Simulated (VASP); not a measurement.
# FeI2 in VASP: electric field gradients with PBEsol

Aim: the electric field gradients of FeI2 with PBEsol.

Everything below comes from runs of VASP 6.6.1. Logs are shortened: lines on timing, memory, paths and dates and some standing lists are left out, and cuts for length are marked.

### 1 The cell of the first run

The cell holds a slab with vacuum, 3 atoms: a = 4.040 Å, b = 4.040 Å, c = 18.375 Å, α = 90.00°, β = 90.00°, γ = 120.00°.

### 2 Electric field gradients, PBEsol, collinear spin, ferromagnetic start

Contents of INCAR:

```
SYSTEM = FeI2
PREC = Accurate
ENCUT = 520
EDIFF = 1E-8
ISMEAR = -1
SIGMA = 0.02
LREAL = .False.
LASPH = .True.
NELM = 150
ALGO = Normal
ISIF = 2
LWAVE = .False.
LCHARG = .False.
ISPIN = 2
MAGMOM = 0 0 3
LORBIT = 11
LMAXMIX = 4
GGA = PS
LEFG = .True.
NBANDS = 22
```

Contents of KPOINTS:

```
regular mesh
0
Gamma
  6 6 1
  0 0 0
```

Contents of POSCAR:

```
FeI2
1.0
    4.0400000000      0.0000000000      0.0000000000
   -2.0200000000      3.4987426310      0.0000000000
    0.0000000000      0.0000000000     18.3750000000
I Fe
2 1
Direct
    0.3333333330      0.6666666670      0.5918367350
    0.6666666670      0.3333333330      0.4081632650
    0.0000000000      0.0000000000      0.5000000000
```

Potentials or basis: VASP PAW PBE potentials, release 64 (I, Fe).

Launch:

```
$ cat potpaw_PBE.64/I/POTCAR potpaw_PBE.64/Fe/POTCAR > POTCAR
$ mpirun -np 1 vasp_std > vasp.out
```

OUTCAR:

```text
SYSTEM = FeI2
   PREC = Accurate
   ENCUT = 520
   EDIFF = 1E-8
   ISMEAR = -1
   LREAL = .False.
   LASPH = .True.
   NELM = 150
   ISIF = 2
   ISPIN = 2
   LORBIT = 11
   GGA = PS

 ion  position               nearest neighbor table
   1  0.333  0.667  0.592-   3 2.88   3 2.88   3 2.88
   2  0.667  0.333  0.408-   3 2.88   3 2.88   3 2.88
   3  0.000  0.000  0.500-   1 2.88   2 2.88   1 2.88   2 2.88   2 2.88   1 2.88

  LATTYP: Found a hexagonal cell.
 ALAT       =     4.0400000000
 C/A-ratio  =     4.5482673267

  Lattice vectors:

 A1 = (   4.0400000000,   0.0000000000,   0.0000000000)
 A2 = (  -2.0200000000,   3.4987426310,   0.0000000000)
 A3 = (   0.0000000000,   0.0000000000,  18.3750000000)

Analysis of symmetry for initial positions (statically):
=====================================================================
 Subroutine PRICEL returns:
 Original cell was already a primitive cell.

 Routine SETGRP: Setting up the symmetry group for a
 hexagonal supercell.

 Subroutine GETGRP returns: Found 12 space group operations
 (whereof 12 operations were pure point group operations)
 out of a pool of 24 trial point group operations.

The static configuration has the point symmetry D_3d.

Analysis of symmetry for dynamics (positions and initial velocities):
=====================================================================
 Subroutine PRICEL returns:
 Original cell was already a primitive cell.

 Routine SETGRP: Setting up the symmetry group for a
 hexagonal supercell.

 Subroutine GETGRP returns: Found 12 space group operations
 (whereof 12 operations were pure point group operations)
 out of a pool of 24 trial point group operations.

The dynamic configuration has the point symmetry D_3d.

Analysis of structural, dynamic, and magnetic symmetry:
=====================================================================
 Subroutine PRICEL returns:
 Original cell was already a primitive cell.

 Routine SETGRP: Setting up the symmetry group for a
 hexagonal supercell.

 Subroutine GETGRP returns: Found 12 space group operations
 (whereof 12 operations were pure point group operations)
 out of a pool of 24 trial point group operations.

The overall configuration has the point symmetry D_3d.

 Subroutine INISYM returns: Found 12 space group operations
 (whereof 12 operations are pure point group operations),
 and found     1 'primitive' translations

----------------------------------------------------------------------------------------

                                     Primitive cell

  volume of cell :     259.7292

  direct lattice vectors                    reciprocal lattice vectors
     4.040000000  0.000000000  0.000000000     0.247524752  0.142908482  0.000000000
    -2.020000000  3.498742631  0.000000000     0.000000000  0.285816965  0.000000000
     0.000000000  0.000000000 18.375000000     0.000000000  0.000000000  0.054421769

  length of vectors
     4.040000000  4.040000000 18.375000000     0.285816965  0.285816965  0.054421769

  position of ions in fractional coordinates (direct lattice)
     0.333333333  0.666666667  0.591836735
     0.666666667  0.333333333  0.408163265
     0.000000000  0.000000000  0.500000000

  ion indices of the primitive-cell ions
   primitive index   ion index
                 1           1
                 2           2
                 3           3

----------------------------------------------------------------------------------------

 KPOINTS: regular mesh

Automatic generation of k-mesh.
 Grid dimensions read from file:
 generate k-points for:    6    6    1

 Generating k-lattice:

  Cartesian coordinates                     Fractional coordinates (reciprocal lattice)
     0.041254125  0.023818080  0.000000000     0.166666667  0.000000000  0.000000000
     0.000000000  0.047636161  0.000000000     0.000000000  0.166666667  0.000000000
     0.000000000  0.000000000  0.054421769     0.000000000  0.000000000  1.000000000

  Length of vectors
     0.047636161  0.047636161  0.054421769

  Shift w.r.t. Gamma in fractional coordinates (k-lattice)
     0.000000000  0.000000000  0.000000000

 Subroutine IBZKPT returns following result:
 ===========================================

 Found      7 irreducible k-points:

 Following reciprocal coordinates:
            Coordinates               Weight
  0.000000  0.000000  0.000000      1.000000
  0.166667  0.000000  0.000000      6.000000
  0.333333  0.000000  0.000000      6.000000
  0.500000  0.000000  0.000000      3.000000
  0.166667  0.166667  0.000000      6.000000
  0.333333  0.166667  0.000000     12.000000
  0.333333  0.333333  0.000000      2.000000
   k-points           NKPTS =      7   k-points in BZ     NKDIM =      7   number of bands    NBANDS=     22
   number of dos      NEDOS =    301   number of ions     NIONS =      3
   total plane-waves  NPLWV = 126000
   dimension x,y,z NGX =    30 NGY =   30 NGZ =  140
   dimension x,y,z NGXF=    60 NGYF=   60 NGZF=  280
   ions per type =               2   1
   NGX,Y,Z   is equivalent  to a cutoff of  12.34, 12.34, 12.67 a.u.
   NGXF,Y,Z  is equivalent  to a cutoff of  24.69, 24.69, 25.33 a.u.
 SYSTEM =  FeI2
   PREC   = accura    normal or accurate (medium, high low for compatibility)
   ISTART =      0    job   : 0-new  1-cont  2-samecut
   ICHARG =      2    charge: 1-file 2-atom 10-const
   ISPIN  =      2    spin polarized calculation?
   LNONCOLLINEAR =      F non collinear calculations
   LSORBIT =      F    spin-orbit coupling
   LASPH  =      T    aspherical Exc in radial PAW
   ENCUT  =  520.0 eV  38.22 Ry    6.18 a.u.   7.51  7.51 34.17*2*pi/ulx,y,z
   NELM   =    150;   NELMIN=  2; NELMDL= -5     # of ELM steps
   EDIFF  = 0.1E-07   stopping-criterion for ELM
   LREAL  =      F    real-space projection
   EDIFFG = 0.1E-06   stopping-criterion for IOM
   NSW    =      0    number of steps for IOM
   IBRION =     -1    ionic relax: 0-MD 1-quasi-New 2-CG
   NFREE  =      0    steps in history (QN), initial steepest desc. (CG)
   ISIF   =      2    stress and relaxation
   ISYM   =      2    0-nonsym 1-usesym 2-fastsym
   POTIM  = 0.5000    time-step for ionic-motion
   TEBEG  =    0.0;   TEEND  =   0.0 temperature during run
   PSTRESS=    0.0 pullay stress
   NELECT =      22.0000    total number of electrons
   NUPDOWN=      -1.0000    fix difference up-down
   EMIN   =  10.00;   EMAX   =-10.00  energy-range for DOS
   EFERMI =   0.00;   METHOD = LEGACY
   ISMEAR =    -1;   SIGMA  =   0.02  broadening in eV -4-tet -1-fermi 0-gaus
   EFERMI_NEDOS =   21; number of points for ismear=-14 and -15
   IALGO  =     38    algorithm
   IMIX   =      4    mixing-type and parameters
     AMIX     =   0.40;   BMIX     =  1.00
     AMIX_MAG =   1.60;   BMIX_MAG =  1.00
  volume/ion in A,a.u.               =      86.58       584.25
  Fermi-wavevector in a.u.,A,eV,Ry     =   0.718967  1.358650  7.033031  0.516913
  Thomas-Fermi vector in A             =   1.808041
   LORBIT       =     11    0 simple, 1 ext, 2 COOP (PROOUT), +10 PAW based schemes
   GGA     = PS    functional components
   LHFCALC =     F    Hartree Fock is set to
   AEXX    =    0.0000 exact exchange contribution
   IVDW    =     0    specifies the selected vdW correction
   LEPSILON=     F    determine dielectric tensor
   LRPA    =     F    only Hartree local field effects (RPA)
 spin polarized calculation
  energy-cutoff  :      520.00
  volume of cell :      259.73
 maximum number of plane-waves:      7031
   NGX = 15   NGY = 15   NGZ = 69

 number of electron      22.0000009 magnetization       3.9999996

 Free energy of the ion-electron system (eV)
  ---------------------------------------------------
  ext. energy  EPLUGINS =         0.00000000
  ---------------------------------------------------
  free energy    TOTEN  =       -12.40761440 eV

  energy without entropy =      -12.40317562  energy(sigma->0) =      -12.40539501

 E-fermi :  -1.7374     XC(G=0):  -3.7767

 val. band max:       -1.7920022399   @ k =   0.3333   0.1667   0.0000
 cond. band min:      -1.7191118127   @ k =   0.1667   0.0000   0.0000
 fundamental gap:      0.0728904272
 Fermi energy:        -1.7373903411

 spin component 1

 k-point     1 :       0.0000    0.0000    0.0000
  band No.  band energies     occupation
      1     -15.1803      1.00000
      2     -14.6377      1.00000
      3      -6.6249      1.00000
      4      -5.6910      1.00000
      5      -5.6910      1.00000
      6      -4.7655      1.00000
[... 14 lines left out ...]
     21       5.2741      0.00000
     22       5.9102      0.00000
[... 126 lines left out ...]
 k-point     7 :       0.3333    0.3333    0.0000
  band No.  band energies     occupation
      1     -14.2759      1.00000
      2     -14.2759      1.00000
      3      -6.4662      1.00000
      4      -6.0116      1.00000
      5      -6.0116      1.00000
      6      -5.4779      1.00000
[... 14 lines left out ...]
     21       5.9871      0.00000
     22       6.9326      0.00000
 Fermi energy:        -1.7373903411

 spin component 2

 k-point     1 :       0.0000    0.0000    0.0000
  band No.  band energies     occupation
      1     -15.0074      1.00000
      2     -14.4769      1.00000
      3      -6.1790      1.00000
      4      -3.8553      1.00000
      5      -3.8553      1.00000
      6      -3.7488      1.00000
[... 14 lines left out ...]
     21       5.3221      0.00000
     22       6.2618      0.00000
[... 127 lines left out ...]
  band No.  band energies     occupation
      1     -14.1062      1.00000
      2     -14.1062      1.00000
      3      -6.1073      1.00000
      4      -5.5454      1.00000
      5      -5.5454      1.00000
      6      -4.9493      1.00000
[... 14 lines left out ...]
     21       6.2782      0.00000
     22       7.0199      0.00000

------------------------ aborting loop because EDIFF is reached ----------------------------------------

  FORCE on cell =-STRESS in cart. coord.  units (eV):
  Direction    XX          YY          ZZ          XY          YZ          ZX
  --------------------------------------------------------------------------------------
  -------------------------------------------------------------------------------------
  Total       -2.2841912     -2.2841912     -2.4279787     -0.0000000      0.0000000      0.0000000
  in kB      -14.0903677    -14.0903677    -14.9773420     -0.0000000      0.0000000      0.0000000
  external PRESSURE =     -14.3860258 kB  Pullay stress =       0.0000000 kB

 VOLUME and BASIS-vectors are now :
 -----------------------------------------------------------------------------
  energy-cutoff  :      520.00
  volume of cell :      259.73
      direct lattice vectors                 reciprocal lattice vectors
     4.040000000  0.000000000  0.000000000     0.247524752  0.142908482  0.000000000
    -2.020000000  3.498742631  0.000000000     0.000000000  0.285816965  0.000000000
     0.000000000  0.000000000 18.375000000     0.000000000  0.000000000  0.054421769

 POSITION                                       TOTAL-FORCE (eV/Angst)
 -----------------------------------------------------------------------------------
     -0.00000      2.33250     10.87500        -0.000000      0.000000     -0.719166
      2.02000      1.16625      7.50000         0.000000     -0.000000      0.719166
      0.00000      0.00000      9.18750        -0.000000      0.000000      0.000000
 -----------------------------------------------------------------------------------
    total drift:                                0.000000     -0.000000      0.000000

  FREE ENERGIE OF THE ION-ELECTRON SYSTEM (eV)
  ---------------------------------------------------
  free  energy   TOTEN  =       -12.4076143987 eV

  energy  without entropy=      -12.4031756244  energy(sigma->0) =      -12.40539501

 Electric field gradients (V/A^2)
---------------------------------------------------------------------
 ion       V_xx      V_yy      V_zz      V_xy      V_xz      V_yz
---------------------------------------------------------------------
   1      16.202    16.201   -32.403    -0.000    -0.000     0.000
   2      16.202    16.201   -32.403    -0.000    -0.000     0.000
   3      -0.760    -0.760     1.520    -0.000    -0.000     0.000
---------------------------------------------------------------------

 Electric field gradients after diagonalization (V/A^2)
 (convention: |V_zz| > |V_xx| > |V_yy|)
----------------------------------------------------------------------
 ion       V_xx      V_yy      V_zz     asymmetry (V_yy - V_xx)/ V_zz
----------------------------------------------------------------------
   1      16.202    16.201   -32.403       0.000
   2      16.202    16.201   -32.403       0.000
   3      -0.760    -0.760     1.520       0.000
----------------------------------------------------------------------

           NMR quadrupolar parameters

 Cq : quadrupolar parameter    Cq=e*Q*V_zz/h
 eta: asymmetry parameters     (V_yy - V_xx)/ V_zz
 Q  : nuclear electric quadrupole moment in mb (millibarn)
----------------------------------------------------------------------
 ion       Cq(MHz)       eta       Q (mb)
----------------------------------------------------------------------
   1      -0.078       0.000       1.000
   2      -0.078       0.000       1.000
   3       0.004       0.000       1.000
----------------------------------------------------------------------

 total charge

# of ion       s       p       d       tot
------------------------------------------
    1        1.510   2.738   0.022   4.270
    2        1.510   2.738   0.022   4.270
    3        0.280   0.250   6.037   6.566
--------------------------------------------------
tot          3.300   5.726   6.080  15.106

 magnetization (x)

# of ion       s       p       d       tot
------------------------------------------
    1        0.009   0.150   0.000   0.159
    2        0.009   0.150   0.000   0.159
    3        0.024   0.018   3.377   3.419
--------------------------------------------------
tot          0.042   0.317   3.378   3.737
```

Run time: 2.5 min. Hardware: 1 thread of AMD EPYC 9R45 (Zen 5), shared host; peak memory 0.44 GiB.

Results:

```yaml
Free_energy: -12.4076 eV
Largest_force: 0.719 eV/Å
Band_gap_on_the_k_mesh: zero (filled and empty bands overlap)
Net_moment: 4.00 μB per cell
Site_moments: I +0.16; Fe +3.42 μB
Largest_electric_field_gradient_by_atom: I -32.4; Fe +1.5 V/Å²
Valence_electrons_inside_the_program's_atomic_spheres: I 4.27; Fe 6.57
```

Forces on the atoms (eV/Å):
```
I    0.000  0.000 -0.719
I    0.000  0.000  0.719
Fe   0.000  0.000  0.000
```

Levels at points of the mesh, in eV from the Fermi level:
Spin up:
| k point | band 11 | band 12 | band 13 | band 14 | band 15 | band 16 |
| --- | --- | --- | --- | --- | --- | --- |
| (0.00, 0.00, 0.00) | -1.18 | -0.47 | -0.47 | 2.86 | 3.90 | 4.76 |
| (0.50, 0.00, 0.00) | -2.39 | -1.02 | -0.73 | 2.28 | 4.26 | 5.20 |
Spin down:
| k point | band 5 | band 6 | band 7 | band 8 | band 9 | band 10 | band 11 | band 12 | band 13 | band 14 |
| --- | --- | --- | --- | --- | --- | --- | --- | --- | --- | --- |
| (0.00, 0.00, 0.00) | -2.12 | -2.01 | -0.99 | -0.99 | -0.23 | -0.23 | 0.12 | 1.31 | 1.31 | 3.27 |
| (0.50, 0.00, 0.00) | -2.64 | -2.53 | -2.30 | -2.20 | -0.34 | 0.16 | 0.35 | 1.15 | 1.25 | 2.96 |

Electric field gradients, principal values (V/Å²):
```csv
atom,least,middle,greatest (by size)
1 I,16.201,16.202,-32.403
2 I,16.201,16.202,-32.403
3 Fe,-0.760,-0.760,1.520
```

Caveat: without QUAD_EFG the Cq values of the log hold for a quadrupole moment of 1 mb, not for the nuclei; the PAW data sets were made with another functional, which shifts forces and pressure a little; spin-orbit coupling is left out, which moves the levels of the heavy elements; semilocal functionals often make such compounds metallic where correlation or magnetic order opens a gap, which also shifts bond lengths.
